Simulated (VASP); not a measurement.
## BiAs: pressure against volume, fitted and tested on a withheld row

System: BiAs, 1 Bi and 1 As in the cell, space group Fm-3m. It takes the structure of a Materials Project entry for AsP (space group 160 there), with some of its atoms replaced by other elements, volume scaled by an estimate. From the study “BiAs: structure and properties in VASP”.

Method: RPBE with D3(BJ); plane waves and PAW (Bi_d, As); invented cell (VASP 6.6.1). Settings shared by all rows: PAW datasets (Bi_d, As), PAW release PBE 64, 8×8×8 k-mesh, ENCUT 400 eV, ISMEAR -1, SIGMA 0.05 eV. The other levels ran on the cell relaxed with RPBE + D3(BJ), and without spin-orbit coupling unless named. The k-sampling is coarse for a metal, so the Fermi level, pressures and the shape of the cell carry errors. All values are for a static lattice at zero temperature.

Each row is one run; the cell is scaled evenly and the fractional positions agree within 0.0002.

The table, with one value held back:

```tsv
volume (Å³/atom)	pressure (GPa)
20.314	8.26
20.747	5.18
21.179	2.42
21.611	?
22.043	-2.25
22.475	-4.22
22.908	-5.99
```

What pressure should the row at volume = 21.611 Å³/atom hold? Fit a suitable law to the other rows.

**Law.** The bulk modulus is B = −dP/d ln V, and it changes with volume, so the pressure is fitted as a parabola in u = ln(V/21.611). In symbols, P = c0 + c1 u + c2 u², with pressure in GPa.

**Fit.** Least squares on 6 rows gives c0 = -0.045196, c1 = -117.388 and c2 = 268.325.

```tsv
volume (Å³/atom)	u	computed	fit	computed − fit
20.314	-0.061892	8.26	8.248	0.012
20.747	-0.040801	5.18	5.191	-0.011
21.179	-0.020192	2.42	2.435	-0.015
22.043	0.019793	-2.25	-2.263	0.013
22.475	0.039201	-4.22	-4.235	0.015
22.908	0.058284	-5.99	-5.976	-0.014
```

At V = 21.611, where u = 0, the slope gives B = −dP/d ln V = 117 GPa. The fit crosses zero pressure at u = -3.8e-4, V = 21.6 Å³/atom.

**Prediction.** At volume = 21.611 Å³/atom, u = 0, so the law predicts -0.045 GPa. The computed value is -0.05 GPa, within one unit of its last digit of the prediction. The row lies between fitted rows, so this is an interpolation. The miss is of the size of the rounding of the printed values.

Measured cost of this study's runs, whether or not they are used above (VASP, SCF, RPBE+D3(BJ), BiAs, 2 atoms, k-mesh 8×8×8, cutoff 400 eV): 7 runs, 12 to 16 s each, on 1 MPI rank of Intel Xeon 6975P-C (Granite Rapids), shared host.

[Lines on the potential files, build, host, timing and source positions are cut from VASP's logs without a mark.]

[Logs are printed without paths, hosts, clocks, repeated set-up lines and the standing remarks that a program may print on its own settings, such as how far it seeks lower states.]

[Hosts, paths, dates, database ids (printed as entryN), source tags and the programs' standing remarks are cut or masked in the printed files.]

[A measured line is paired with the nearest computed mode of its activity, which favours agreement.]

[In band tables of VASP the shares of atoms and orbitals are scaled to a sum of 1 inside the atoms' spheres.]
